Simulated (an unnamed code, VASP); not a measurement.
One calculation of Si, two programs

```
Si
1.0
     3.78658    0.00000    0.00000
    -1.89329    3.27928    0.00000
     0.00000    0.00000    6.58335
Si
4
Direct
  0.33333 0.66667 0.05351
  0.66667 0.33333 0.55351
  0.33333 0.66667 0.44649
  0.66667 0.33333 0.94649
```

Alike in both runs: task single point; functional PBE; k mesh 12 × 12 × 6; occupations gaussian, width 0.05 eV; no spin polarisation.

|  | VASP | unnamed code |
| --- | --- | --- |
| version | VASP 6.6.1 | unnamed code |
| potentials or method | VASP PAW PBE potentials, release 64 (Si), cutoff 520 eV | scalar-relativistic, plane waves, PAW |
| valence electrons in the cell | 16 | 16 |

|  | VASP | unnamed code | unnamed code less VASP |
| --- | --- | --- | --- |
| gap on the k mesh at the Fermi level (eV) | 0.25 | 0.25 | -0.007 |
| least direct gap on the mesh (eV) | 0.94 | 0.93 | -0.008 |
| pressure (GPa) | 1.8 | 1.9 | +0.07 |
| traceless stress, the component that is largest in VASP (GPa) | -9.83 | -9.84 | -0.005 |
| rms of the force components (eV/Å) | 0.891 | 0.894 | +0.0026 |

Atom by atom the forces differ by 0.003 eV/Å (rms over components). With one functional, cell and mesh, what is left measures potentials, basis and numerics.

How long it took:

|  | VASP | unnamed code |
| --- | --- | --- |
| wall time | not given | 4 s |
| run on | 1 core | 2 threads |
| processor | Intel Xeon Platinum 8259CL (Skylake/Cascade Lake) | Arm Neoverse N1 |
| launch command | `mpirun -np 1 vasp_std > vasp.out` | `dft run input.yaml --threads 2 --pin off --max-ram 4096MiB --backend cpu --events-out ev --progress --plain --runs-dir out` |

Each time is that of a single run on a host shared with other jobs, which can slow it. A run may also have computed things that aren't shown. The unnamed code was a development build.
